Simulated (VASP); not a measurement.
# CaZn2Sb2 in VASP: the effect of target pressure

The system is CaZn2Sb2.

```
CELL_PARAMETERS angstrom
4.44100 0.00000 0.00000
-2.22050 3.84602 0.00000
0.00000 0.00000 7.46400
ATOMIC_POSITIONS crystal
Sb 0.66667 0.33333 0.74290
Sb 0.33333 0.66667 0.25710
Zn 0.66667 0.33333 0.36930
Zn 0.33333 0.66667 0.63070
Ca 0.00000 0.00000 0.00000
```

Alike in all runs:

| Property | Result |
| --- | --- |
| Program | VASP 6.6.1 |
| Task | relaxation of cell and atoms |
| Functional | LDA |
| Potentials or basis | VASP PAW LDA potentials, release 64 (Sb, Zn, Ca_sv) |
| Cutoff | 600 eV |
| k mesh | 5 × 5 × 3 |
| Occupations | fermi-dirac, width 0.05 eV |
| Spin | no spin polarisation |

Each run relaxes the cell or the atoms first.

| target pressure | target pressure | relaxed volume (Å³/atom) |
| --- | --- | --- |
| 0 GPa | - | 23.95 |
| 2 GPa | 2 GPa | 23.13 |
| 5 GPa | 5 GPa | ? |
| 10 GPa | 10 GPa | 20.82 |

**Question.** What does the run with target pressure 5 GPa give?

**Answer.** Relaxed volume 22.11 Å³/atom.

Worked out: A straight line through the other rows of the relaxed volume, of slope -0.306 Å³/atom per GPa, gives 22.33 Å³/atom, against the run's 22.11.

Caveats: the cell is relaxed towards a set pressure, so the enthalpy falls and the energy may rise (some runs); the volume moved by over 15 % at a fixed basis, so the end points are rough (some runs).

Cost: 4 timed runs behind this (LDA cell relaxation; inputs of 5 atoms) took 15 to 40 min of wall time each, on one MPI rank of Intel Xeon Platinum 8375C (Ice Lake). Launch command: `mpirun -np 1 vasp_std > vasp.out`. The hosts were shared with other jobs, which can slow a run.
